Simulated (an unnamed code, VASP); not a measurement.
# Cross-check of AlAs between VASP and the unnamed code, part 2 of 2

Wanted: the spread between two codes on one cell, functional and k mesh.  The cell is a member of a volume series, scaled by 1.015 from a relaxed one, so a pressure remains.

VASP 6.6.1 and the unnamed code.

So far. Step 3 (unnamed code: single point, PBEsol): The run ends at a pressure of -1.29 GPa. Step 6 (unnamed code: single point, PBEsol with D3(BJ)): The run ends at a pressure of -1.39 GPa.

### Step 7. VASP: single point, PBEsol with D3(BJ)

Level of this step: PBEsol with D3(BJ); plane waves and PAW (As, Al) (VASP).

The same cell, functional, mesh and smearing now go to VASP, with its own data sets and cutoff.

The input asks for a relaxation, which ended at its first step since no free force or stress exceeded the threshold; so it serves as a single point.

Input file INCAR:

```
SYSTEM = AlAs
PREC = Accurate
ENCUT = 450
EDIFF = 1E-06
NELM = 100
ISMEAR = 0
SIGMA = 0.03
LREAL = .FALSE.
ALGO = Normal
GGA = PS
IVDW = 12
NBANDS = 10
LORBIT = 11
LWAVE = .FALSE.
LCHARG = .FALSE.
KPAR = 8
IBRION = 2
NSW = 30
ISIF = 4
EDIFFG = -0.01
```

Input file POSCAR:

```
AlAs
1.0
    0.0000000000      2.8297569574      2.8297569574
    2.8297569574      0.0000000000      2.8297569574
    2.8297569574      2.8297569574      0.0000000000
As Al
1 1
Direct
    0.7500000000      0.7500000000      0.7500000000
    0.0000000000      0.0000000000      0.0000000000
```

Input file KPOINTS:

```
Automatic mesh
0
Gamma
6 6 6
0 0 0
```

Potentials, in the order of the species: As and Al (PBE family, release 64).

On the command line:

```
> mpirun -np 8 vasp_std
```

Numbers of over 12 decimals in the logs are rounded to 6 here.

Output:

```text
[banner, memory and clock lines left out]
running    8 mpi-ranks, on    1 nodes
[...]
[... a notice as in an earlier step ...]

 [... a notice as in an earlier step ...]

 LDA part: xc-table for (Slater+PW92), standard interpolation
 POSCAR, INCAR and KPOINTS ok, starting setup
[...]
entering main loop
       N       E                     dE             d eps       ncg     rms          rms(c)
DAV:   1     0.111240969939E+02    0.11124E+02   -0.27239E+03   320   0.523E+02
DAV:   2    -0.941996780114E+01   -0.20544E+02   -0.19812E+02   414   0.835E+01
DAV:   3    -0.103174930574E+02   -0.89753E+00   -0.89479E+00   390   0.179E+01
DAV:   4    -0.103238373262E+02   -0.63443E-02   -0.63440E-02   390   0.177E+00
[...]
DAV:  10    -0.100510387438E+02   -0.48644E-04   -0.61803E-05   388   0.464E-02    0.650E-03
DAV:  11    -0.100510402516E+02   -0.15078E-05   -0.48429E-06   368   0.112E-02    0.515E-03
DAV:  12    -0.100510401410E+02    0.11058E-06   -0.15827E-06   222   0.569E-03
   1 F= -.10626267E+02 E0= -.10626267E+02  d E =-.106263E+02
[...]
reached required accuracy - stopping structural energy minimisation
```

From OUTCAR (step 7):

```text
 Edisp (eV)   -0.57523

  Total      -0.31585    -0.31585    -0.31585     0.00000     0.00000    -0.00000
  in kB     -11.16637   -11.16637   -11.16637     0.00000     0.00000    -0.00000
  external pressure =      -11.17 kB  Pullay stress =        0.00 kB

 POSITION                                       TOTAL-FORCE (eV/Angst)
 -----------------------------------------------------------------------------------
      4.24464      4.24464      4.24464        -0.000000     -0.000000     -0.000000
      0.00000      0.00000      0.00000         0.000000      0.000000      0.000000
 -----------------------------------------------------------------------------------
    total drift:                               -0.000000     -0.000000     -0.000000

  FREE ENERGIE OF THE ION-ELECTRON SYSTEM (eV)
  ---------------------------------------------------
  free  energy   TOTEN  =       -10.6262668071 eV

  energy  without entropy=      -10.6262668071  energy(sigma->0) =      -10.62626681

[... 2 parts as in an earlier step ...]

[... 2 further parts left out ...]
[key lines of the parts left out:]
E-fermi :   3.9737
```

### Step 8. Differences

The two programs side by side:

```
              quantity  unnamed  VASP  difference
        pressure (GPa)   -1.39  -1.12       -0.28
gap on the k mesh (eV)   1.325  1.313      +0.012
```

### Step 9. What moves the difference

An all-electron run, which needs no data sets, serves as referee.

```
                              run  difference in gap on the k mesh (eV)
                         as above                                 0.012
The unnamed code's all-electron LAPW method                                 0.011
```

The further unnamed-code run took 7.6 s on 2 threads of Arm Neoverse N1, shared host.

### Step 10. The unnamed code: single point, PBE with D3(BJ)

A single point gives forces, pressure and levels at one fixed geometry, so differences don't come from the geometry; what else differs is listed under the comparison. The cell compared in this pair holds 44.88 Å³, against 45.32 Å³ for the pair before.

The cell is a member of a volume series, scaled by 0.985 from a relaxed one, so a pressure remains.

Input file input.yaml:

```yaml
crystal:
  lattice:
    - [0.0, 2.82052021, 2.82052021]
    - [2.82052021, 0.0, 2.82052021]
    - [2.82052021, 2.82052021, 0.0]
  atoms:
    - { symbol: As, position: [0.75, 0.75, 0.75] }
    - { symbol: Al, position: [0.0, 0.0, 0.0] }
hamiltonian:
  xc: pbe
  pseudopotentials: { kind: paw }
  dispersion: d3bj
kpoints:
  mp_grid: { grid: [6, 6, 6] }
scf:
  occupations: { method: gaussian, width: 0.03 }
  n_extra_bands: 4
output:
  forces: true
  stress: true
  eigenvalues: true
```

On the command line:

```
> dft run input.yaml --threads 2 --pin off --max-ram 4608MiB --backend cpu --events-out ev --progress --plain --runs-dir out
```

Output:

```text
[...]
Crystal: 2 atoms, lattice volume = 44.876 Å³
Basis set: ecut = 420 eV, 893 PW (Γ), exchange–correlation on 54×54×54 points (8 copies of the dense FFT grid, shifted against one another)
Bands: 13, of which v1, the nominal top of the filled ones, is band 9 counted from 1 (8 counted from 0)
Symmetry: 24 space group operations
[...]
k-points: 16 of 216 (time reversal used)
[...]
P = ⅓ Tr σ = 0.9613 GPa (9.613 kbar)
--- Band table (eV; the first three rows and the last of 16) ---
  k-point 0: bands = [... 5 lower, -5.4350, 6.4877, 6.4877, 6.4877, 8.6242, 10.8059, 10.8059, 10.8059]
  k-point 1: bands = [... 5 lower, -5.1635, 4.3888, 6.2233, 6.2233, 9.3717, 11.2448, 11.2448, 11.7362]
  k-point 2: bands = [... 5 lower, -4.4750, 1.9720, 5.8209, 5.8209, 8.9027, 11.3725, 11.3725, 14.0411]
  k-point 15: bands = [... 5 lower, -3.4108, 1.2734, 3.5240, 3.7742, 9.6621, 10.6293, 13.6613, 14.3761]
[key lines of the parts left out:]
SCF converged after 6 iterations
Free energy (F): -5395.224019 eV
Fermi energy:    7.199385 eV
```

It took 1.2 s on 2 threads of Arm Neoverse N1, shared host; peak memory 0.26 GiB; 1.9 s of CPU time.

The run ends at a pressure of 0.96 GPa.

### Step 11. VASP: single point, PBE with D3(BJ)

The same cell, functional, mesh and smearing now go to VASP, with its own data sets and cutoff.

The input asks for a relaxation, which ended at its first step since no free force or stress exceeded the threshold; so it serves as a single point.

INCAR: that of step 7 with these lines changed.

```diff
@@ -9,3 +9,3 @@
 ALGO = Normal
-GGA = PS
+GGA = PE
 IVDW = 12
```

Input file POSCAR:

```
AlAs
1.0
    0.0000000000      2.8205202102      2.8205202102
    2.8205202102      0.0000000000      2.8205202102
    2.8205202102      2.8205202102      0.0000000000
As Al
1 1
Direct
    0.7500000000      0.7500000000      0.7500000000
    0.0000000000      0.0000000000      0.0000000000
```

KPOINTS is that of step 7.

On the command line:

```
> mpirun -np 8 vasp_std
```

Output:

```text
[banner, memory and clock lines left out]
running    8 mpi-ranks, on    1 nodes
[...]
[... a notice as in an earlier step ...]

 LDA part: xc-table for (Slater+PW92), standard interpolation
 POSCAR, INCAR and KPOINTS ok, starting setup
[...]
entering main loop
       N       E                     dE             d eps       ncg     rms          rms(c)
DAV:   1     0.111623472557E+02    0.11162E+02   -0.27911E+03   328   0.531E+02
DAV:   2    -0.881667144400E+01   -0.19979E+02   -0.19016E+02   422   0.851E+01
DAV:   3    -0.957641267661E+01   -0.75974E+00   -0.75859E+00   396   0.164E+01
DAV:   4    -0.958160890834E+01   -0.51962E-02   -0.51958E-02   372   0.165E+00
[...]
DAV:  10    -0.935225710099E+01   -0.12993E-03   -0.19089E-04   356   0.797E-02    0.786E-03
DAV:  11    -0.935225868177E+01   -0.15808E-05   -0.21549E-05   382   0.200E-02    0.724E-03
DAV:  12    -0.935225857086E+01    0.11091E-06   -0.13559E-06   340   0.683E-03
   1 F= -.99938690E+01 E0= -.99938690E+01  d E =-.999387E+01
[...]
reached required accuracy - stopping structural energy minimisation
```

Parts of OUTCAR (step 11):

```text
 Edisp (eV)   -0.64161

  Total       0.32595     0.32595     0.32595     0.00000     0.00000    -0.00000
  in kB      11.63696    11.63696    11.63696     0.00000     0.00000    -0.00000
  external pressure =       11.64 kB  Pullay stress =        0.00 kB

 POSITION                                       TOTAL-FORCE (eV/Angst)
 -----------------------------------------------------------------------------------
      4.23078      4.23078      4.23078        -0.000000     -0.000000     -0.000000
      0.00000      0.00000      0.00000         0.000000      0.000000      0.000000
 -----------------------------------------------------------------------------------
    total drift:                                0.000000      0.000000      0.000000

  FREE ENERGIE OF THE ION-ELECTRON SYSTEM (eV)
  ---------------------------------------------------
  free  energy   TOTEN  =        -9.9938689832 eV

  energy  without entropy=       -9.9938689832  energy(sigma->0) =       -9.99386898

[... 2 parts as in an earlier step ...]

[... 2 further parts left out ...]
[key lines of the parts left out:]
E-fermi :   4.1613
```

### Step 12. Comparison

Both answers:

```
              quantity  unnamed  VASP  difference
        pressure (GPa)    0.96   1.16       -0.20
gap on the k mesh (eV)   1.423  1.413      +0.011
```

### Step 13. What moves the difference

An all-electron run, which needs no data sets, serves as referee.

```
                              run  difference in gap on the k mesh (eV)
                         as above                                 0.011
The unnamed code's all-electron LAPW method                                0.0091
```

The further unnamed-code run took 7.5 s on 2 threads of Arm Neoverse N1, shared host.

### Step 14. Outcome

| Item | Value |
| --- | --- |
| difference in gap on the k mesh (single point, PBEsol, volume scaled by 1.015) | 0.011 eV |
| difference in gap on the k mesh (single point, PBEsol with D3(BJ), volume scaled by 1.015) | 0.012 eV |
| difference in gap on the k mesh (single point, PBE with D3(BJ), volume scaled by 0.985) | 0.011 eV |

**Reading.** The difference in gap on the k mesh is 0.012 eV (single point, PBEsol with D3(BJ)), within the 0.08 eV picked in this series as the mark of a large difference. For single point, PBEsol: no further run halves the difference in gap on the k mesh; only the unnamed code's side was varied. The all-electron run, which needs no data set, lies 0.011 eV from VASP and 9.4e-4 eV from the unnamed code's PAW result, so it sides with the unnamed code. For single point, PBEsol with D3(BJ): no further run halves the difference in gap on the k mesh; only the unnamed code's side was varied. The all-electron run, which needs no data set, lies 0.011 eV from VASP and 9.1e-4 eV from the unnamed code's PAW result, so it sides with the unnamed code. For single point, PBE with D3(BJ): no further run halves the difference in gap on the k mesh; only the unnamed code's side was varied. 2 further runs on this material are not shown. Differences of this kind measure data sets and numerical settings, not the functional's error against experiment.

[Lines on the potential files, build, host, timing and source positions are cut from VASP's logs without a mark.]

[Logs are printed without paths, hosts, clocks, repeated set-up lines and the standing remarks that a program may print on its own settings, such as how far it seeks lower states.]

[Hosts, paths, dates, database ids (printed as entryN), source tags and the programs' standing remarks are cut or masked in the printed files.]
